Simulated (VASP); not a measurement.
# CuF2 (I4/mmm) in VASP: further runs

CuF2 is run at these levels: PBEsol+D4; tasks: single point.

Program: VASP 6.6.1. These are calculated values, not measurements. Logs are shortened: lines on timing, memory, paths and dates and some standing lists are left out, and cuts for length are marked.

## (1) The cell of the first run

The structure is tetragonal, space group I4/mmm (No. 139). Conventional cell: a = 3.745 Å, b = 3.745 Å, c = 11.974 Å, α = 90.00°, β = 90.00°, γ = 90.00°. Cu (site symmetry 4/mmm) has 4 F at 1.87 Å within 2.5 Å. Within 2.5 Å of F (site symmetry mmm) lie 2 Cu at 1.87 Å.

## (2) Single point, PBEsol+D4

File INCAR:

```
PREC = Accurate ; ENCUT = 520
EDIFF = 1E-6 ; ISMEAR = 0
SIGMA = 0.1 ; LREAL = F
LASPH = T ; NELM = 60
ALGO = Normal ; ISIF = 2
LWAVE = F ; LCHARG = F
GGA = PS ; IVDW = 13
NBANDS = 20
```

File KPOINTS:

```
Automatic mesh
0
Gamma
  11 11 11
```

File POSCAR:

```
CuF2
1.0
   -1.8726007100      1.8726007100      5.9867538333
    1.8726007100     -1.8726007100      5.9867538333
    1.8726007100      1.8726007100     -5.9867538333
Cu F
1 2
Direct
    0.0000000000      0.0000000000      0.0000000000
    0.5000000000      0.0000000000      0.5000000000
    0.0000000000      0.5000000000      0.5000000000
```

Potentials or basis: VASP PAW PBE potentials, release 64 (Cu, F).

The run is started by

```sh
$ cat potpaw_PBE.64/Cu/POTCAR potpaw_PBE.64/F/POTCAR > POTCAR
$ mpirun -np 1 vasp_std > vasp.out
```

OUTCAR:

```text
PREC = Accurate
   ENCUT = 520
   EDIFF = 1E-6
   ISMEAR = 0
   LREAL = F
   LASPH = T
   NELM = 60
   ISIF = 2
   GGA = PS
   IVDW = 13

 ion  position               nearest neighbor table
   1  0.000  0.000  0.000-   2 1.87   3 1.87   3 1.87   2 1.87
   2  0.500  0.000  0.500-   1 1.87   1 1.87
   3  0.000  0.500  0.500-   1 1.87   1 1.87

  LATTYP: Found a body centered tetragonal cell.
 ALAT       =     3.7452014200
 C/A-ratio  =     3.1970263609

  Lattice vectors:

 A1 = (  -1.8726007100,   1.8726007100,   5.9867538333)
 A2 = (   1.8726007100,  -1.8726007100,   5.9867538333)
 A3 = (   1.8726007100,   1.8726007100,  -5.9867538333)

Analysis of symmetry for initial positions (statically):
=====================================================================
 Subroutine PRICEL returns:
 Original cell was already a primitive cell.

 Routine SETGRP: Setting up the symmetry group for a
 body centered tetragonal supercell.

 Subroutine GETGRP returns: Found 16 space group operations
 (whereof 16 operations were pure point group operations)
 out of a pool of 16 trial point group operations.

The static configuration has the point symmetry D_4h.

Analysis of symmetry for dynamics (positions and initial velocities):
=====================================================================
 Subroutine PRICEL returns:
 Original cell was already a primitive cell.

 Routine SETGRP: Setting up the symmetry group for a
 body centered tetragonal supercell.

 Subroutine GETGRP returns: Found 16 space group operations
 (whereof 16 operations were pure point group operations)
 out of a pool of 16 trial point group operations.

The dynamic configuration has the point symmetry D_4h.

 Subroutine INISYM returns: Found 16 space group operations
 (whereof 16 operations are pure point group operations),
 and found     1 'primitive' translations

----------------------------------------------------------------------------------------

                                     Primitive cell

  volume of cell :      83.9734

  direct lattice vectors                    reciprocal lattice vectors
    -1.872600710  1.872600710  5.986753833     0.000000000  0.267008336  0.083517715
     1.872600710 -1.872600710  5.986753833     0.267008336  0.000000000  0.083517715
     1.872600710  1.872600710 -5.986753833     0.267008336  0.267008336  0.000000000

  length of vectors
     6.546333959  6.546333959  6.546333959     0.279765367  0.279765367  0.377606810

  position of ions in fractional coordinates (direct lattice)
     0.000000000  0.000000000  0.000000000
     0.500000000  0.000000000  0.500000000
     0.000000000  0.500000000  0.500000000

  ion indices of the primitive-cell ions
   primitive index   ion index
                 1           1
                 2           2
                 3           3

----------------------------------------------------------------------------------------

 KPOINTS: Automatic mesh

Automatic generation of k-mesh.
 Grid dimensions read from file:
 generate k-points for:   11   11   11

 Generating k-lattice:

  Cartesian coordinates                     Fractional coordinates (reciprocal lattice)
     0.000000000  0.024273485  0.007592520     0.090909091 -0.000000000  0.000000000
     0.024273485  0.000000000  0.007592520    -0.000000000  0.090909091  0.000000000
     0.024273485  0.024273485  0.000000000     0.000000000  0.000000000  0.090909091

  Length of vectors
     0.025433215  0.025433215  0.034327892

  Shift w.r.t. Gamma in fractional coordinates (k-lattice)
     0.000000000  0.000000000  0.000000000

 Subroutine IBZKPT returns following result:
 ===========================================

 Found    126 irreducible k-points:

 Following reciprocal coordinates:
            Coordinates               Weight
  0.000000  0.000000  0.000000      1.000000
  0.090909  0.000000 -0.000000      8.000000
  0.181818  0.000000  0.000000      8.000000
  0.272727  0.000000  0.000000      8.000000
  0.363636 -0.000000  0.000000      8.000000
  0.454545  0.000000 -0.000000      8.000000
[... 16 lines left out ...]
 -0.272727  0.181818 -0.000000     16.000000
 -0.181818  0.181818  0.000000      4.000000
 [... further k-points ...]
   k-points           NKPTS =    126   k-points in BZ     NKDIM =    126   number of bands    NBANDS=     20
   number of dos      NEDOS =    301   number of ions     NIONS =      3
   total plane-waves  NPLWV = 125000
   dimension x,y,z NGX =    50 NGY =   50 NGZ =   50
   dimension x,y,z NGXF=   100 NGYF=  100 NGZF=  100
   ions per type =               1   2
   NGX,Y,Z   is equivalent  to a cutoff of  12.70, 12.70, 12.70 a.u.
   NGXF,Y,Z  is equivalent  to a cutoff of  25.40, 25.40, 25.40 a.u.
 SYSTEM =  unknown system
   PREC   = accura    normal or accurate (medium, high low for compatibility)
   ISTART =      0    job   : 0-new  1-cont  2-samecut
   ICHARG =      2    charge: 1-file 2-atom 10-const
   ISPIN  =      1    spin polarized calculation?
   LNONCOLLINEAR =      F non collinear calculations
   LSORBIT =      F    spin-orbit coupling
   LASPH  =      T    aspherical Exc in radial PAW
   ENCUT  =  520.0 eV  38.22 Ry    6.18 a.u.  12.17 12.17 12.17*2*pi/ulx,y,z
   NELM   =     60;   NELMIN=  2; NELMDL= -5     # of ELM steps
   EDIFF  = 0.1E-05   stopping-criterion for ELM
   LREAL  =      F    real-space projection
   EDIFFG = 0.1E-04   stopping-criterion for IOM
   NSW    =      0    number of steps for IOM
   IBRION =     -1    ionic relax: 0-MD 1-quasi-New 2-CG
   NFREE  =      0    steps in history (QN), initial steepest desc. (CG)
   ISIF   =      2    stress and relaxation
   ISYM   =      2    0-nonsym 1-usesym 2-fastsym
   POTIM  = 0.5000    time-step for ionic-motion
   TEBEG  =    0.0;   TEEND  =   0.0 temperature during run
   PSTRESS=    0.0 pullay stress
   NELECT =      25.0000    total number of electrons
   NUPDOWN=      -1.0000    fix difference up-down
   EMIN   =  10.00;   EMAX   =-10.00  energy-range for DOS
   EFERMI =   0.00;   METHOD = LEGACY
   ISMEAR =     0;   SIGMA  =   0.10  broadening in eV -4-tet -1-fermi 0-gaus
   EFERMI_NEDOS =   21; number of points for ismear=-14 and -15
   IALGO  =     38    algorithm
   IMIX   =      4    mixing-type and parameters
     AMIX     =   0.40;   BMIX     =  1.00
     AMIX_MAG =   1.60;   BMIX_MAG =  1.00
  volume/ion in A,a.u.               =      27.99       188.89
  Fermi-wavevector in a.u.,A,eV,Ry     =   1.093136  2.065728 16.258235  1.194947
  Thomas-Fermi vector in A             =   2.229416
   LORBIT       =      0    0 simple, 1 ext, 2 COOP (PROOUT), +10 PAW based schemes
   GGA     = PS    functional components
   LHFCALC =     F    Hartree Fock is set to
   AEXX    =    0.0000 exact exchange contribution
   IVDW    =    13    specifies the selected vdW correction
   LEPSILON=     F    determine dielectric tensor
   LRPA    =     F    only Hartree local field effects (RPA)
 non-spin polarized calculation
 Gauss-broadening in eV      SIGMA  =   0.10
  energy-cutoff  :      520.00
  volume of cell :       83.97
 maximum number of plane-waves:      2277
 NGX is ok and might be reduce to    50
   NGX = 25   NGY = 25   NGZ = 25

 number of electron      24.9999995 magnetization

 Free energy of the ion-electron system (eV)
  ---------------------------------------------------
  ext. energy  EPLUGINS =         0.00000000
  ---------------------------------------------------
  free energy    TOTEN  =       -12.23412043 eV

  energy without entropy =      -12.22655429  energy(sigma->0) =      -12.23033736

 E-fermi :  -3.4896     XC(G=0):  -5.5918

 val. band max:       -3.5113432853   @ k =  -0.2727   0.3636   0.1818
 cond. band min:      -3.4607037763   @ k =  -0.2727   0.1818  -0.0000
 fundamental gap:      0.0506395090
 Fermi energy:        -3.4896012784

 k-point     1 :       0.0000    0.0000    0.0000
  band No.  band energies     occupation
      1     -25.8015      2.00000
      2     -25.0991      2.00000
      3      -8.4638      2.00000
      4      -8.4638      2.00000
      5      -7.0523      2.00000
      6      -5.9842      2.00000
[... 12 lines left out ...]
     19      11.5587      0.00000
     20      11.5597      0.00000

 k-point     2 :       0.0909    0.0000   -0.0000
  band No.  band energies     occupation
      1     -25.7819      2.00000
      2     -25.1069      2.00000
      3      -8.6153      2.00000
      4      -8.4467      2.00000
      5      -7.0598      2.00000
      6      -6.0712      2.00000
[... 12 lines left out ...]
     19      11.6252      0.00000
     20      11.8080      0.00000

 k-point     3 :       0.1818    0.0000    0.0000
  band No.  band energies     occupation
      1     -25.7265      2.00000
      2     -25.1304      2.00000
      3      -8.9865      2.00000
      4      -8.3968      2.00000
      5      -7.0835      2.00000
      6      -6.3667      2.00000
[... 12 lines left out ...]
     19      11.4536      0.00000
     20      11.7851      0.00000

 k-point     4 :       0.2727    0.0000    0.0000
  band No.  band energies     occupation
      1     -25.6440      2.00000
      2     -25.1704      2.00000
      3      -9.4142      2.00000
      4      -8.3201      2.00000
      5      -7.1232      2.00000
      6      -6.6904      2.00000
[... 12 lines left out ...]
     19      11.2377      0.00000
     20      11.9350      0.00000

 k-point     5 :       0.3636   -0.0000    0.0000
  band No.  band energies     occupation
      1     -25.5489      2.00000
      2     -25.2264      2.00000
      3      -9.7653      2.00000
      4      -8.2319      2.00000
      5      -7.1682      2.00000
      6      -6.9510      2.00000
[... 12 lines left out ...]
     19      10.8111      0.00000
     20      12.0297      0.00000
[... 353 lines left out ...]
      6      -7.1858      2.00000
[... 12 lines left out ...]
     19       9.9247      0.00000
     20      10.7247      0.00000

 k-point    22 :      -0.3636    0.1818   -0.0000
  band No.  band energies     occupation
      1     -25.4942      2.00000
      2     -25.2293      2.00000
      3      -9.8170      2.00000
      4      -8.8339      2.00000
      5      -7.5798      2.00000
      6      -7.1565      2.00000
[... 12 lines left out ...]
     19       9.6514      0.00000
     20      10.4341      0.00000

 k-point    23 :      -0.2727    0.1818   -0.0000
  band No.  band energies     occupation
      1     -25.5811      2.00000
      2     -25.1842      2.00000
      3      -9.4596      2.00000
      4      -8.8642      2.00000
      5      -7.3392      2.00000
      6      -7.1196      2.00000
[... 12 lines left out ...]
     19       9.3938      0.00000
     20      10.0049      0.00000

 k-point    24 :      -0.1818    0.1818    0.0000
  band No.  band energies     occupation
      1     -25.6570      2.00000
      2     -25.1532      2.00000
      3      -9.0780      2.00000
      4      -8.8320      2.00000
      5      -7.0951      2.00000
      6      -7.0115      2.00000
[... 12 lines left out ...]
     19       9.4677      0.00000
     20      10.1628      0.00000

 [... further k-points ...]

------------------------ aborting loop because EDIFF is reached ----------------------------------------

  DFT-D4 for vdW energy calculation

  Edisp (eV):   -0.11177

  FORCE on cell =-STRESS in cart. coord.  units (eV):
  Direction    XX          YY          ZZ          XY          YZ          ZX
  --------------------------------------------------------------------------------------
  -------------------------------------------------------------------------------------
  Total      -1.19710    -1.19710    -0.20046     0.00000     0.00000     0.00000
  in kB     -22.84012   -22.84012    -3.82461     0.00000     0.00000     0.00000
  external pressure =      -16.50 kB  Pullay stress =        0.00 kB

 VOLUME and BASIS-vectors are now :
 -----------------------------------------------------------------------------
  energy-cutoff  :      520.00
  volume of cell :       83.97
      direct lattice vectors                 reciprocal lattice vectors
    -1.872600710  1.872600710  5.986753833     0.000000000  0.267008336  0.083517715
     1.872600710 -1.872600710  5.986753833     0.267008336  0.000000000  0.083517715
     1.872600710  1.872600710 -5.986753833     0.267008336  0.267008336  0.000000000

 POSITION                                       TOTAL-FORCE (eV/Angst)
 -----------------------------------------------------------------------------------
      0.00000      0.00000      0.00000        -0.000000      0.000000     -0.000000
      0.00000      1.87260      0.00000         0.000000     -0.000000      0.000000
      1.87260      0.00000      0.00000        -0.000000      0.000000      0.000000
 -----------------------------------------------------------------------------------
    total drift:                                0.000000      0.000000     -0.000000

  FREE ENERGIE OF THE ION-ELECTRON SYSTEM (eV)
  ---------------------------------------------------
  free  energy   TOTEN  =       -12.3458874679 eV

  energy  without entropy=      -12.3383213221  energy(sigma->0) =      -12.34210439
```

It took 8.6 min on 1 thread of Oxide Virtual Turin-like, shared host; peak memory 0.43 GiB.

Results:

- Free energy: -12.3459 eV
- Pressure: -1.7 GPa
- Band gap on the k mesh: zero (an odd number of electrons rules out a gap without spin polarisation)
- Dispersion energy per atom: -0.037 eV

Stress tensor (GPa, compression positive):
```
-2.28  0.00  0.00
 0.00 -2.28  0.00
 0.00  0.00 -0.38
```

Caveat: the PAW data sets were made with another functional, which shifts forces and pressure a little; an odd number of electrons without spin polarisation forces a metal; a magnetic or distorted state may lie lower. With open d or f shells a metallic result of PBEsol can be an artefact of self-interaction; +U or a hybrid may open a gap.

[end of part 1 of 2]

The gap in the log of VASP goes by the Fermi energy; the results here count the filled bands.